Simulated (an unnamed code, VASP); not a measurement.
**MnAs: VASP beside the unnamed code**

One calculation is typed for both programs; each brings its own data sets and cutoff. How far apart do they land? The cell is taken from a series of VASP runs on this material, whose earlier steps may have relaxed, scaled or displaced it; both programs get it as it stands.

Calculated with the unnamed code; plane waves, with VASP 6.6.1 beside it; relaxation of cell and atoms at PBEsol.

### Step 1. The starting structure

It takes space group P6_3/mmc (No. 194, hexagonal). Conventional cell: a = 3.582 Å, b = 3.582 Å, c = 5.342 Å, α = 90.00°, β = 90.00°, γ = 120.00°. As has 6 Mn at 2.46 Å nearest. Mn has 6 As at 2.46 Å and 2 Mn at 2.67 Å nearest. Farther neighbours are not listed.

### Step 2. The unnamed code: relaxation of cell and atoms, PBEsol

The unnamed code runs on its default PAW (the set named soft_2) files.

The relaxed volume is the usual yardstick between codes: its relative difference is about their pressure difference at one cell divided by the bulk modulus.

Contents of input.yaml:

```yaml
crystal:
  lattice:
    - [3.5817834865, 0.0, 0.0]
    - [-1.7908917433, 3.1019154902, 0.0]
    - [0.0, 0.0, 5.3419345149]
  atoms:
    - { symbol: As, position: [0.6666666667, 0.3333333333, 0.75] }
    - { symbol: As, position: [0.3333333333, 0.6666666667, 0.25] }
    - { symbol: Mn, position: [0.0, 0.0, 0.5], spin: 4.0 }
    - { symbol: Mn, position: [0.0, 0.0, 0.0], spin: 4.0 }
hamiltonian:
  xc: pbesol
  pseudopotentials: { kind: paw }
magnetization:
  spin_polarized: true
kpoints:
  mp_grid: { grid: [12, 12, 6] }
scf:
  occupations: { method: methfessel_paxton, width: 0.15 }
relax:
  f_tol: 0.01
  max_steps: 60
  cell: { stress_tol: 0.05 }
output:
  forces: true
  stress: true
  write_density: true
  write_potential: true
  elf: true
  volumetric_format: npy
```

Run with:

```console
$ dft run input.yaml --threads 4 --pin off --max-ram 9216MiB --backend cpu --events-out ev --progress --plain --runs-dir out
```

Numbers of over 12 decimals in the logs are rounded to 6 here.

The program printed:

```text
Engine: dft, x86_64-unknown-linux-gnu
Pseudopotentials: kind: paw
Pseudopotential: As, paw, valence charge 15, recommended cutoff 420 eV (normal), As.paw
Pseudopotential: Mn, paw, valence charge 15, recommended cutoff 420 eV (normal), Mn.paw
Functional definition: PBEsol
  exchange = pbesol_x
  correlation = pbesol_c
Crystal: 4 atoms, lattice volume = 59.351 Å³
Basis set: ecut = 420 eV, 1139 PW (Γ), exchange–correlation on 48×48×72 points (8 copies of the dense FFT grid, shifted against one another)
Bands: 41, of which v1, the nominal top of the filled ones, is band 30 counted from 1 (29 counted from 0)
Symmetry: 24 space group operations
Space group: P63/mmc (ITA 194), of the structure as read, at distance tolerance 3.9e-5 Å
Magnetic group: BNS 194.263 (UNI 1493), of the structure as read, at distance tolerance 3.9e-5 Å
k-points: 76 of 864
Non-local potential: As, projectors of the file, l = 0: 2, l = 1: 2, l = 2: 3, l = 3: 1
Non-local potential: Mn, projectors of the file, l = 0: 3, l = 1: 2, l = 2: 3, l = 3: 1
PAW form: soft (Blöchl's): semilocal exchange-correlation on the pseudo side does not see the compensation charge
PAW frozen core: As, regenerated for the run's functional, and the local potential with it (the file was generated under x = pbe(κ = 0.804, μ = 0.219515), c = pbe(β = 0.066725))
PAW frozen core: Mn, regenerated for the run's functional, and the local potential with it (the file was generated under x = pbe(κ = 0.804, μ = 0.219515), c = pbe(β = 0.066725))
PAW one-centre angular grid: As, 590 points (default); XC on 64 Gauss nodes
PAW one-centre angular grid: Mn, 590 points (default); XC on 64 Gauss nodes
Initial density: superposition of atomic densities (chi_scale 0.1, normalization cell)
Starting moments: Σ|m| = 8 μB on 2 of 4 sites
Initial wavefunctions: pseudopotential atomic-orbital guess
Functional: x = pbesol(κ = 0.804, μ = 0.123457), c = pbesol(β = 0.046)
iter 1 solved again at ethr=1.71e-3 eV; its pass at ethr=3.10e-3 eV (dr2=1.02e0 eV) is discarded
SCF iter   1: F=—  HF=-17362.679337 eV  |F-HF|=—  |Δ(HF+E_count)|=         —  Δρ=4.56e-2 (↑4.56e-2 ↓2.38e-2)  dr2=1.03e0  dr2_m=4.28e-1  M=6.602 μB ∫|m|=7.152 μB  β_m=0.30  ethr=1.71e-3  ⟨swp⟩=1.0  Hψ=28486  notcnv=0
Mixer restart at iter 1: flushing history
preconditioner: auto → Kerker (q_TF=auto, 2.733 Å⁻¹)  [metal: Δε(μ)=0.007 eV  Ē_g=9.417 eV  σ=0.150 eV  W_gap=0.03  n_scr=22 (ndim 8)  ℏωp=23.6 eV  f_vac=0.000  D(μ)=2.27/eV (n_scr^D=22)]
spin=Collinear: Kerker preconditioning applied to the charge; magnetization (m = ρ↑ − ρ↓) channel mixes plain (no charge-response kernel on spin).
SCF iter   2: F=—  HF=-17362.623800 eV  |F-HF|=—  |Δ(HF+E_count)|=   5.55e-2  Δρ=2.38e-2 (↑2.32e-2 ↓2.38e-2)  dr2=2.92e-1  dr2_m=2.24e-1  M=6.458 μB ∫|m|=7.070 μB  β_m=0.46  ethr=1.71e-3  ⟨swp⟩=2.1  Hψ=8140  notcnv=0
SCF iter   3: F=—  HF=-17363.398159 eV  |F-HF|=—  |Δ(HF+E_count)|=         —  Δρ=5.50e-2 (↑5.50e-2 ↓3.91e-2)  dr2=2.47e-1  dr2_m=1.16e0  M=5.424 μB ∫|m|=5.971 μB  β_m=1.00  ethr=4.86e-4  ⟨swp⟩=2.0  Hψ=8329  notcnv=0  defer=286
Mixer restart at iter 3: flushing history
SCF iter   4: F=—  HF=-17364.462545 eV  |F-HF|=—  |Δ(HF+E_count)|=    1.06e0  Δρ=3.75e-2 (↑3.75e-2 ↓2.37e-2)  dr2=2.12e0  dr2_m=2.90e-2  M=5.421 μB ∫|m|=6.054 μB  β_m=0.46  ethr=8.33e-5  ⟨swp⟩=2.6  Hψ=12957  notcnv=0  defer=327
SCF iter   5: F=—  HF=-17364.499260 eV  |F-HF|=—  |Δ(HF+E_count)|=   3.67e-2  Δρ=1.60e-2 (↑1.17e-2 ↓1.60e-2)  dr2=1.74e-1  dr2_m=8.70e-2  M=5.104 μB ∫|m|=5.666 μB  β_m=0.47  ethr=8.33e-5  ⟨swp⟩=3.1  Hψ=14694  notcnv=0  defer=550
SCF iter   6: F=—  HF=-17364.490647 eV  |F-HF|=—  |Δ(HF+E_count)|=   8.61e-3  Δρ=1.24e-2 (↑7.05e-3 ↓1.24e-2)  dr2=1.33e-1  dr2_m=4.02e-2  M=5.054 μB ∫|m|=5.610 μB  β_m=0.40  ethr=8.33e-5  ⟨swp⟩=2.1  Hψ=7851  notcnv=0  defer=544
SCF iter   7: F=—  HF=-17364.467662 eV  |F-HF|=—  |Δ(HF+E_count)|=   2.30e-2  Δρ=7.60e-3 (↑7.60e-3 ↓4.06e-3)  dr2=1.55e-2  dr2_m=1.46e-2  M=4.935 μB ∫|m|=5.467 μB  β_m=0.80  ethr=8.33e-5  ⟨swp⟩=2.0  Hψ=9175  notcnv=0  defer=547
SCF iter   8: F=—  HF=-17364.461790 eV  |F-HF|=—  |Δ(HF+E_count)|=   5.87e-3  Δρ=7.10e-4 (↑7.10e-4 ↓5.36e-4)  dr2=8.92e-4  dr2_m=8.45e-5  M=4.962 μB ∫|m|=5.490 μB  β_m=0.75  ethr=2.59e-5  ⟨swp⟩=2.0  Hψ=12655  notcnv=0  defer=544
SCF iter   9: F=—  HF=-17364.461640 eV  |F-HF|=—  |Δ(HF+E_count)|=   1.50e-4  Δρ=8.22e-4 (↑8.22e-4 ↓2.91e-4)  dr2=6.86e-4  dr2_m=8.40e-5  M=4.966 μB ∫|m|=5.494 μB  β_m=0.87  ethr=1.49e-6  ⟨swp⟩=2.5  Hψ=10352  notcnv=0  defer=545
SCF iter  10: F=—  HF=-17364.444980 eV  |F-HF|=—  |Δ(HF+E_count)|=         —  Δρ=7.99e-4 (↑3.53e-4 ↓7.99e-4)  dr2=2.13e-4  dr2_m=1.64e-4  M=4.979 μB ∫|m|=5.501 μB  β_m=0.87  ethr=1.14e-6  ⟨swp⟩=2.4  Hψ=8744  notcnv=0  defer=543
Mixer restart at iter 10: flushing history
iteration 10: the input's own smearing fills from here on; a Gaussian of 0.15 eV has filled iterations ahead of it
SCF iter  11: F=—  HF=-17364.445038 eV  |F-HF|=—  |Δ(HF+E_count)|=   5.87e-5  S|Δr|=    0.00e0  Δρ=7.42e-4 (↑7.42e-4 ↓1.12e-4)  dr2=2.37e-4  dr2_m=8.03e-5  M=4.985 μB ∫|m|=5.508 μB  β_m=0.94  ethr=3.55e-7  ⟨swp⟩=2.5  Hψ=10342  notcnv=0  defer=543
SCF iter  12: F=—  HF=-17364.445129 eV  |F-HF|=—  |Δ(HF+E_count)|=   9.02e-5  S|Δr|=    0.00e0  Δρ=7.21e-4 (↑4.86e-4 ↓7.21e-4)  dr2=7.41e-4  dr2_m=1.12e-5  M=4.991 μB ∫|m|=5.513 μB  β_m=0.74  ethr=3.55e-7  ⟨swp⟩=2.0  Hψ=10261  notcnv=0  defer=543
SCF iter  13: F=—  HF=-17364.445025 eV  |F-HF|=—  |Δ(HF+E_count)|=   1.04e-4  S|Δr|=    0.00e0  Δρ=1.62e-4 (↑1.62e-4 ↓7.47e-5)  dr2=3.14e-5  dr2_m=1.21e-6  M=4.994 μB ∫|m|=5.519 μB  β_m=0.70  ethr=3.55e-7  ⟨swp⟩=2.0  Hψ=10051  notcnv=0  defer=543
SCF iter  14: F=—  HF=-17364.445021 eV  |F-HF|=—  |Δ(HF+E_count)|=   3.39e-6  S|Δr|=    0.00e0  Δρ=6.72e-5 (↑6.72e-5 ↓1.73e-5)  dr2=3.63e-6  dr2_m=4.06e-7  M=4.995 μB ∫|m|=5.520 μB  β_m=0.72  ethr=5.24e-8  ⟨swp⟩=2.4  Hψ=8992  notcnv=0  defer=543
SCF iter  15: F=—  HF=-17364.445021 eV  |F-HF|=—  |Δ(HF+E_count)|=   4.03e-7  S|Δr|=    0.00e0  Δρ=1.19e-5 (↑5.71e-6 ↓1.19e-5)  dr2=1.19e-7  dr2_m=1.02e-8  M=4.996 μB ∫|m|=5.521 μB  β_m=0.86  ethr=6.06e-9  ⟨swp⟩=2.2  Hψ=7315  notcnv=0  defer=543
SCF iter  16: F=-17364.445021 eV  HF=-17364.445021 eV  |F-HF|=1.24e-10  |Δ(HF+E_count)|=   2.65e-8  S|Δr|=    0.00e0  Δρ=2.03e-6 (↑1.34e-6 ↓2.03e-6)  dr2=3.61e-9  dr2_m=7.46e-10  M=4.996 μB ∫|m|=5.521 μB  ethr=1.67e-10  ⟨swp⟩=6.8  Hψ=30932  notcnv=0
SCF 1 converged in 16 iterations: F = -17364.445021 eV  dr2 = 3.61e-9
  greatest PAW one-centre occupation: 1.002 electrons in one spin orbital (limit 2), on the Mn atom at site 3 (counted from 0), in its partial waves of l = 1
relax step   1: F+E_penalty+E_count = -17364.44502086 eV  Δ(F+E_penalty+E_count) = +0.000e0 eV  max|allowed force component| = 3.238e-17 eV/Å  Δτ_max = 0.0000 Å  P = -0.303 GPa  Ω = 59.351 Å³  (16 SCF iters, dr2 threshold 1.00e-7 eV, accepted)
[...]
relax step   2: F+E_penalty+E_count = -17364.44519682 eV  Δ(F+E_penalty+E_count) = -1.760e-4 eV  max|allowed force component| = 2.486e-17 eV/Å  Δτ_max = 0.0000 Å  P = -0.152 GPa  Ω = 59.250 Å³  energy of the carried Pulay correction = +2.273e-5 eV  (5 SCF iters, dr2 threshold 3.43e-7 eV, accepted)
[...]
relax step   3: F+E_penalty+E_count = -17364.44526971 eV  Δ(F+E_penalty+E_count) = -7.289e-5 eV  max|allowed force component| = 9.252e-18 eV/Å  Δτ_max = 0.0000 Å  P = -0.002 GPa  Ω = 59.150 Å³  energy of the carried Pulay correction = +4.537e-5 eV  (6 SCF iters, dr2 threshold 7.60e-8 eV, accepted)
[...]
relax step   4: F+E_penalty+E_count = -17364.44522672 eV  Δ(F+E_penalty+E_count) = +4.299e-5 eV  max|allowed force component| = 1.099e-17 eV/Å  Δτ_max = 0.0000 Å  P = -0.003 GPa  Ω = 59.150 Å³  stress off target by 4.84e-3 GPa  SCF on the basis re-selected at this cell (its energy is not comparable with the rows above)  (5 SCF iters)
basis re-selected at this cell: Δ(F+E_penalty+E_count) = +4.299e-5 eV, ΔP = -0.001 GPa vs the last step (what re-selecting the basis moved, of the pressure what is left beyond the Pulay correction that the steps carried, after the strain that the cell walked since its last selection, with what the two solves' SCF thresholds leave and, on support functions, any second-order correction that the steps lacked; it is no m [...]
SCF converged after 5 iterations
Stability not checked: this state was not tested for a lower state beside it, because cold or Methfessel-Paxton smearing, or corrected tetrahedra, fill the levels in a way that the test cannot read (fill_not_monotonic; see scf.lower_state_search)
Magnetization: 4.9568 μB (32.4784 up, 27.5216 down)
Absolute magnetization: 5.4724 μB (∫|ρ↑−ρ↓|, with the PAW one-centre terms)
Spin contamination: 0.1351 ħ² per cell (⟨S²⟩ above its minimum at these occupations)
Per-site moments (μB) at R_I (Å): [(-0.079420, 1.014333), (-0.079420, 1.014333), (2.446120, 1.014333), (2.446120, 1.014333)]
Free energy (F): -17364.445227 eV
Harris-Foulkes:  -17364.445227 eV  (|F-HF|=0.00e0)
Internal energy: -17364.444560 eV  (E = F + TS)
E sigma→0 (E₀):  -17364.445060 eV
Entropy (-TS):   -0.000667 eV (-0.167 meV/atom)
Fermi energy:    15.531601 eV
--- Per-component energies (eV) ---
  E_band       = -784.659226
  E_kinetic    = 824.975654
  E_local      = -6625.311494  (includes V_loc(G=0)·N_el)
  E_nonlocal   = -844.695693
  E_hartree    = 3227.712839
  E_xc         = -386.208957
  E_vxc        = -452.932937  (∫ρ·V_xc dr)
  E_paw        = -6132.180055  (= ΣΔE_a)
  E_vpaw       = -142.120483  (= ΣTr[D̂ρ^β])
  E_aug_tail   = -0.000000  (compensation charges beyond the density's cutoff)
  E_ewald      = -7431.009011
  E_core_change = 2.272158  (= ΣΔE_core)
  E_smearing   = -0.000667  (= −TS)
  E_closure    = 0.000000  (closes the sum)
  Σ components = -17364.445227   (vs F -17364.445227, Δ=0.00e0)
--- Forces (eV/Å), atoms counted from 1 ---
  atom   1  As     0.00000000    -0.00000000     0.00000000
  atom   2  As    -0.00000000     0.00000000     0.00000000
  atom   3  Mn     0.00000000     0.00000000     0.00000000
  atom   4  Mn     0.00000000    -0.00000000     0.00000000
  max |Σ_I F_I| component: 1.16e-17 eV/Å
--- Stress (GPa, compression-positive) ---
       -0.004842      -0.000000       0.000000
        0.000000      -0.004842       0.000000
        0.000000       0.000000       0.000831
  P = ⅓ Tr σ = -0.0030 GPa (-0.030 kbar)
--- Band table (eV; the first three rows and the last of 152) ---
  k-point 0 ↑: bands = [... 26 lower, 13.0525, 13.0525, 14.2184, 14.2184, 15.9798, 16.2227, 16.2227, 17.6137, ... 7 higher]
  k-point 1 ↑: bands = [... 26 lower, 12.8655, 12.8655, 13.9786, 13.9786, 15.7398, 16.6275, 16.6275, 16.9408, ... 7 higher]
  k-point 2 ↑: bands = [... 26 lower, 12.9333, 12.9333, 13.5851, 13.5851, 15.2621, 15.7202, 17.4285, 17.4285, ... 7 higher]
  k-point 75 ↓: bands = [... 26 lower, 15.6187, 15.6187, 15.6913, 15.6913, 16.5916, 16.5916, 16.8858, 16.8858, ... 7 higher]
--- Relaxed structure (3 steps of the walk, 3 accepted, 1 SCFs on fresh bases) ---
  F+E_penalty+E_count = -17364.44522672 eV   max|allowed force component| = 1.099e-17 eV/Å   (the final SCF, on the basis selected at the relaxed cell)
  cell:  # Å, volume = 59.1498 Å³
    - [3.578782, 2.8843254797854813e-11, 0.0]
    - [-1.789391, 3.099316, 0.0]
    - [0.0, 0.0, 5.332759]
  atoms:
    - { symbol: As, position: [0.666667, 0.333333, 0.750000] }
    - { symbol: As, position: [0.333333, 0.666667, 0.250000] }
    - { symbol: Mn, position: [0, 0, 0.500000] }
    - { symbol: Mn, position: [0, 0, 0.0] }
```

Elapsed: 12 s, on 4 threads of Intel Xeon 6975P-C (Granite Rapids), shared host; peak memory 0.67 GiB; 44 s of CPU time.

(Continued in part 2 of 2.)

[Lines on the potential files, build, host, timing and source positions are cut from VASP's logs without a mark.]

[Logs are printed without paths, hosts, clocks, repeated set-up lines and the standing remarks that a program may print on its own settings, such as how far it seeks lower states.]

[Hosts, paths, dates, database ids (printed as entryN), source tags and the programs' standing remarks are cut or masked in the printed files.]
